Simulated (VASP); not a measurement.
# SbRh (Pnma) in VASP: single point with r2SCAN

Aim: the single point of SbRh with r2SCAN.

Everything below comes from runs of VASP 6.6.1. Logs are shortened: lines on timing, memory, paths and dates and some standing lists are left out, and cuts for length are marked.

**1. The cell of the first run**

It takes space group Pnma (No. 62, orthorhombic). The conventional cell has a = 6.064 Å, b = 3.941 Å, c = 6.492 Å, α = 90.00°, β = 90.00°, γ = 90.00°. Within 3.5 Å of Sb (site symmetry m) lie 6 Rh at 2.62 to 2.81 Å and 2 Sb at 3.34 Å. Within 3.5 Å of Rh (site symmetry m) lie 6 Sb at 2.62 to 2.81 Å and 4 Rh at 3.10 to 3.25 Å.

**2. Single point, r2SCAN**

Contents of POSCAR:

```
SbRh
1.0
    6.0640207300      0.0000000000      0.0000000000
    0.0000000000      3.9406525200      0.0000000000
    0.0000000000      0.0000000000      6.4920756600
Sb Rh
4 4
Direct
    0.2008235100      0.2500000000      0.5901529953
    0.2991764900      0.7500000000      0.0901529953
    0.7008235100      0.2500000000      0.9098470047
    0.7991764900      0.7500000000      0.4098470047
    0.0025164560      0.2500000000      0.1989096456
    0.4974835440      0.7500000000      0.6989096456
    0.5025164560      0.2500000000      0.3010903544
    0.9974835440      0.7500000000      0.8010903544
```

Contents of INCAR.step1:

```
SYSTEM = SbRh
PREC = Accurate ; ENCUT = 520
ISMEAR = -1 ; SIGMA = 0.1
LREAL = .FALSE. ; LASPH = .TRUE.
NELM = 100 ; NBANDS = 50
GGA = PE ; ALGO = Normal
EDIFF = 1E-4 ; LWAVE = .TRUE.
LCHARG = .FALSE.
```

Contents of INCAR.step2:

```
SYSTEM = SbRh
PREC = Accurate ; ENCUT = 520
EDIFF = 1E-6 ; ISMEAR = -1
SIGMA = 0.1 ; LREAL = .FALSE.
LASPH = .TRUE. ; NELM = 100
ALGO = Normal ; ISIF = 2
LWAVE = .FALSE. ; LCHARG = .FALSE.
METAGGA = R2SCAN ; LMIXTAU = .TRUE.
NBANDS = 50 ; ISTART = 1
```

Contents of KPOINTS:

```
regular mesh
0
G
  6 9 5
  0 0 0
```

Potentials or basis: VASP PAW PBE potentials, release 64 (Sb, Rh_pv).

Run with:

```console
> cat potpaw_PBE.64/Sb/POTCAR potpaw_PBE.64/Rh_pv/POTCAR > POTCAR
> cp INCAR.step1 INCAR
> mpirun -np 1 vasp_std > vasp.out
> cp INCAR.step2 INCAR
> mpirun -np 1 vasp_std > vasp.out
```

OUTCAR:

```text
SYSTEM = SbRh
   PREC = Accurate
   ENCUT = 520
   EDIFF = 1E-6
   ISMEAR = -1
   LREAL = .FALSE.
   LASPH = .TRUE.
   NELM = 100
   ISIF = 2
   METAGGA = R2SCAN
   ISTART = 1

 ion  position               nearest neighbor table
   1  0.201  0.250  0.590-   7 2.62   8 2.70   8 2.70   6 2.76   6 2.76   5 2.81   4 3.34   4 3.34
                             3 3.67   3 3.67
   2  0.299  0.750  0.090-   8 2.62   7 2.70   7 2.70   5 2.76   5 2.76   6 2.81   3 3.34   3 3.34
                             4 3.67   4 3.67
   3  0.701  0.250  0.910-   5 2.62   6 2.70   6 2.70   8 2.76   8 2.76   7 2.81   2 3.34   2 3.34
                             1 3.67   1 3.67
   4  0.799  0.750  0.410-   6 2.62   5 2.70   5 2.70   7 2.76   7 2.76   8 2.81   1 3.34   1 3.34
                             2 3.67   2 3.67
   5  0.003  0.250  0.199-   3 2.62   4 2.70   4 2.70   2 2.76   2 2.76   1 2.81   7 3.10   7 3.10
                             8 3.25   8 3.25
   6  0.497  0.750  0.699-   4 2.62   3 2.70   3 2.70   1 2.76   1 2.76   2 2.81   8 3.10   8 3.10
                             7 3.25   7 3.25
   7  0.503  0.250  0.301-   1 2.62   2 2.70   2 2.70   4 2.76   4 2.76   3 2.81   5 3.10   5 3.10
                             6 3.25   6 3.25
   8  0.997  0.750  0.801-   2 2.62   1 2.70   1 2.70   3 2.76   3 2.76   4 2.81   6 3.10   6 3.10
                             5 3.25   5 3.25

  LATTYP: Found a simple orthorhombic cell.
 ALAT       =     3.9406525200
 B/A-ratio  =     1.5388367026
 C/A-ratio  =     1.6474620959

  Lattice vectors:

 A1 = (   0.0000000000,  -3.9406525200,   0.0000000000)
 A2 = (   6.0640207300,   0.0000000000,   0.0000000000)
 A3 = (   0.0000000000,   0.0000000000,   6.4920756600)

Analysis of symmetry for initial positions (statically):
=====================================================================
 Subroutine PRICEL returns:
 Original cell was already a primitive cell.

 Routine SETGRP: Setting up the symmetry group for a
 simple orthorhombic supercell.

 Subroutine GETGRP returns: Found  8 space group operations
 (whereof  2 operations were pure point group operations)
 out of a pool of  8 trial point group operations.

The static configuration has the point symmetry S_2 .
 The point group associated with its full space group is D_2h.

Analysis of symmetry for dynamics (positions and initial velocities):
=====================================================================
 Subroutine PRICEL returns:
 Original cell was already a primitive cell.

 Routine SETGRP: Setting up the symmetry group for a
 simple orthorhombic supercell.

 Subroutine GETGRP returns: Found  8 space group operations
 (whereof  2 operations were pure point group operations)
 out of a pool of  8 trial point group operations.

The dynamic configuration has the point symmetry S_2 .
 The point group associated with its full space group is D_2h.

 Subroutine INISYM returns: Found  8 space group operations
 (whereof  2 operations are pure point group operations),
 and found     1 'primitive' translations

----------------------------------------------------------------------------------------

                                     Primitive cell

  volume of cell :     155.1359

  direct lattice vectors                    reciprocal lattice vectors
     6.064020730  0.000000000  0.000000000     0.164907088  0.000000000  0.000000000
     0.000000000  3.940652520  0.000000000     0.000000000  0.253765079  0.000000000
     0.000000000  0.000000000  6.492075660     0.000000000  0.000000000  0.154033941

  length of vectors
     6.064020730  3.940652520  6.492075660     0.164907088  0.253765079  0.154033941

  position of ions in fractional coordinates (direct lattice)
     0.200823510  0.250000000  0.590152995
     0.299176490  0.750000000  0.090152995
     0.700823510  0.250000000  0.909847005
     0.799176490  0.750000000  0.409847005
     0.002516456  0.250000000  0.198909646
     0.497483544  0.750000000  0.698909646
     0.502516456  0.250000000  0.301090354
     0.997483544  0.750000000  0.801090354

  ion indices of the primitive-cell ions
   primitive index   ion index
                 1           1
                 2           2
                 3           3
                 4           4
                 5           5
                 6           6
                 7           7
                 8           8

----------------------------------------------------------------------------------------

 KPOINTS: regular mesh

Automatic generation of k-mesh.
 Grid dimensions read from file:
 generate k-points for:    6    9    5

 Generating k-lattice:

  Cartesian coordinates                     Fractional coordinates (reciprocal lattice)
     0.027484515  0.000000000  0.000000000     0.166666667  0.000000000  0.000000000
     0.000000000  0.028196120  0.000000000     0.000000000  0.111111111  0.000000000
     0.000000000  0.000000000  0.030806788     0.000000000  0.000000000  0.200000000

  Length of vectors
     0.027484515  0.028196120  0.030806788

  Shift w.r.t. Gamma in fractional coordinates (k-lattice)
     0.000000000  0.000000000  0.000000000

 Subroutine IBZKPT returns following result:
 ===========================================

 Found     60 irreducible k-points:

 Following reciprocal coordinates:
            Coordinates               Weight
  0.000000  0.000000  0.000000      1.000000
  0.166667  0.000000  0.000000      2.000000
  0.333333  0.000000  0.000000      2.000000
  0.500000  0.000000  0.000000      1.000000
  0.000000  0.111111  0.000000      2.000000
  0.166667  0.111111  0.000000      4.000000
[... 16 lines left out ...]
  0.333333  0.000000  0.200000      4.000000
  0.500000  0.000000  0.200000      2.000000
 [... further k-points ...]
   k-points           NKPTS =     60   k-points in BZ     NKDIM =     60   number of bands    NBANDS=     50
   number of dos      NEDOS =    301   number of ions     NIONS =      8
   total plane-waves  NPLWV =  69120
   dimension x,y,z NGX =    48 NGY =   30 NGZ =   48
   dimension x,y,z NGXF=    96 NGYF=   60 NGZF=   96
   ions per type =               4   4
   NGX,Y,Z   is equivalent  to a cutoff of  13.16, 12.66, 12.29 a.u.
   NGXF,Y,Z  is equivalent  to a cutoff of  26.32, 25.31, 24.58 a.u.
 SYSTEM =  SbRh
   PREC   = accura    normal or accurate (medium, high low for compatibility)
   ISTART =      1    job   : 0-new  1-cont  2-samecut
   ICHARG =      0    charge: 1-file 2-atom 10-const
   ISPIN  =      1    spin polarized calculation?
   LNONCOLLINEAR =      F non collinear calculations
   LSORBIT =      F    spin-orbit coupling
   LASPH  =      T    aspherical Exc in radial PAW
   ENCUT  =  520.0 eV  38.22 Ry    6.18 a.u.  11.28  7.33 12.07*2*pi/ulx,y,z
   NELM   =    100;   NELMIN=  2; NELMDL=  0     # of ELM steps
   EDIFF  = 0.1E-05   stopping-criterion for ELM
   LREAL  =      F    real-space projection
   EDIFFG = 0.1E-04   stopping-criterion for IOM
   NSW    =      0    number of steps for IOM
   IBRION =     -1    ionic relax: 0-MD 1-quasi-New 2-CG
   NFREE  =      0    steps in history (QN), initial steepest desc. (CG)
   ISIF   =      2    stress and relaxation
   ISYM   =      2    0-nonsym 1-usesym 2-fastsym
   POTIM  = 0.5000    time-step for ionic-motion
   TEBEG  =    0.0;   TEEND  =   0.0 temperature during run
   PSTRESS=    0.0 pullay stress
   NELECT =      80.0000    total number of electrons
   NUPDOWN=      -1.0000    fix difference up-down
   EMIN   =  10.00;   EMAX   =-10.00  energy-range for DOS
   EFERMI =   0.00;   METHOD = LEGACY
   ISMEAR =    -1;   SIGMA  =   0.10  broadening in eV -4-tet -1-fermi 0-gaus
   EFERMI_NEDOS =   21; number of points for ismear=-14 and -15
   IALGO  =     38    algorithm
   IMIX   =      4    mixing-type and parameters
     AMIX     =   0.40;   BMIX     =  1.00
     AMIX_MAG =   1.60;   BMIX_MAG =  1.00
  volume/ion in A,a.u.               =      19.39       130.86
  Fermi-wavevector in a.u.,A,eV,Ry     =   1.312806  2.480844 23.449107  1.723461
  Thomas-Fermi vector in A             =   2.443173
   LORBIT       =      0    0 simple, 1 ext, 2 COOP (PROOUT), +10 PAW based schemes
   METAGGA = R2SCAN    functional components
   LHFCALC =     F    Hartree Fock is set to
   AEXX    =    0.0000 exact exchange contribution
   IVDW    =     0    specifies the selected vdW correction
   LEPSILON=     F    determine dielectric tensor
   LRPA    =     F    only Hartree local field effects (RPA)
 non-spin polarized calculation
  energy-cutoff  :      520.00
  volume of cell :      155.14
 maximum number of plane-waves:      4204
 NGX is ok and might be reduce to    48
   NGX = 23   NGY = 15   NGZ = 25

 number of electron      80.0000001 magnetization

 Free energy of the ion-electron system (eV)
  ---------------------------------------------------
  ext. energy  EPLUGINS =         0.00000000
  ---------------------------------------------------
  free energy    TOTEN  =      -203.54874833 eV

  energy without entropy =     -203.42960307  energy(sigma->0) =     -203.48917570

 E-fermi :  10.1786     XC(G=0): -12.4614

 val. band max:       10.1630710305   @ k =   0.0000   0.3333   0.4000
 cond. band min:      10.1832550920   @ k =   0.1667   0.3333   0.4000
 fundamental gap:      0.0201840615
 Fermi energy:        10.1785503029

 k-point     1 :       0.0000    0.0000    0.0000
  band No.  band energies     occupation
      1     -37.7079      2.00000
      2     -37.7075      2.00000
      3     -37.6638      2.00000
      4     -37.6401      2.00000
      5     -37.6371      2.00000
      6     -37.6204      2.00000
[... 42 lines left out ...]
     49      15.1294      0.00000
     50      15.2402      0.00000

 k-point     2 :       0.1667    0.0000    0.0000
  band No.  band energies     occupation
      1     -37.7043      2.00000
      2     -37.7017      2.00000
      3     -37.6658      2.00000
      4     -37.6435      2.00000
      5     -37.6346      2.00000
      6     -37.6197      2.00000
[... 1158 lines left out ...]
 k-point    24 :       0.5000    0.0000    0.2000
  band No.  band energies     occupation
      1     -37.6812      2.00000
      2     -37.6812      2.00000
      3     -37.6701      2.00000
      4     -37.6701      2.00000
      5     -37.6146      2.00000
      6     -37.6146      2.00000
[... 42 lines left out ...]
     49      14.5899      0.00000
     50      14.5899      0.00000

 [... further k-points ...]

------------------------ aborting loop because EDIFF is reached ----------------------------------------

  FORCE on cell =-STRESS in cart. coord.  units (eV):
  Direction    XX          YY          ZZ          XY          YZ          ZX
  --------------------------------------------------------------------------------------
  -------------------------------------------------------------------------------------
  Total       -5.4922879     -5.2243263     -4.5193858      0.0000000      0.0000000      0.0000000
  in kB      -56.7219932    -53.9546011    -46.6742784      0.0000000      0.0000000      0.0000000
  external PRESSURE =     -52.4502909 kB  Pullay stress =       0.0000000 kB

 VOLUME and BASIS-vectors are now :
 -----------------------------------------------------------------------------
  energy-cutoff  :      520.00
  volume of cell :      155.14
      direct lattice vectors                 reciprocal lattice vectors
     6.064020730  0.000000000  0.000000000     0.164907088  0.000000000  0.000000000
     0.000000000  3.940652520  0.000000000     0.000000000  0.253765079  0.000000000
     0.000000000  0.000000000  6.492075660     0.000000000  0.000000000  0.154033941

 POSITION                                       TOTAL-FORCE (eV/Angst)
 -----------------------------------------------------------------------------------
      1.21780      0.98516      3.83132        -0.001485      0.000000      0.000680
      1.81421      2.95549      0.58528         0.001485      0.000000      0.000680
      4.24981      0.98516      5.90680        -0.001485      0.000000     -0.000680
      4.84622      2.95549      2.66076         0.001485      0.000000     -0.000680
      0.01526      0.98516      1.29134         0.000034      0.000000      0.003401
      3.01675      2.95549      4.53737        -0.000034     -0.000000      0.003401
      3.04727      0.98516      1.95470         0.000034      0.000000     -0.003401
      6.04876      2.95549      5.20074        -0.000034     -0.000000     -0.003401
 -----------------------------------------------------------------------------------
    total drift:                                0.000000     -0.000000     -0.000000

  FREE ENERGIE OF THE ION-ELECTRON SYSTEM (eV)
  ---------------------------------------------------
  free  energy   TOTEN  =      -203.5487483288 eV

  energy  without entropy=     -203.4296030699  energy(sigma->0) =     -203.48917570
```

Wall time 27 min (1 thread of Oxide Virtual Turin-like, shared host); peak memory 0.48 GiB.

Results:

- Free energy: -203.5487 eV
- Pressure: -5.2 GPa
- Largest force: 0.003 eV/Å
- Band gap on the k mesh: zero (bands 40 and 41 overlap by 0.77 eV)

Forces in eV/Å, atoms in the order of the input:
```
Sb  -0.001  0.000  0.001
Sb   0.001  0.000  0.001
Sb  -0.001  0.000 -0.001
Sb   0.001  0.000 -0.001
Rh   0.000  0.000  0.003
Rh   0.000  0.000  0.003
Rh   0.000  0.000 -0.003
Rh   0.000  0.000 -0.003
```

Stress tensor (GPa, compression positive):
```
-5.67  0.00  0.00
 0.00 -5.40  0.00
 0.00  0.00 -4.67
```

Caveat: the cell stands under tension; the PAW data sets were made with another functional, which shifts forces and pressure a little; spin-orbit coupling is left out, which moves the levels of the heavy elements.

The gap in the log of VASP goes by the Fermi energy; the results here count the filled bands.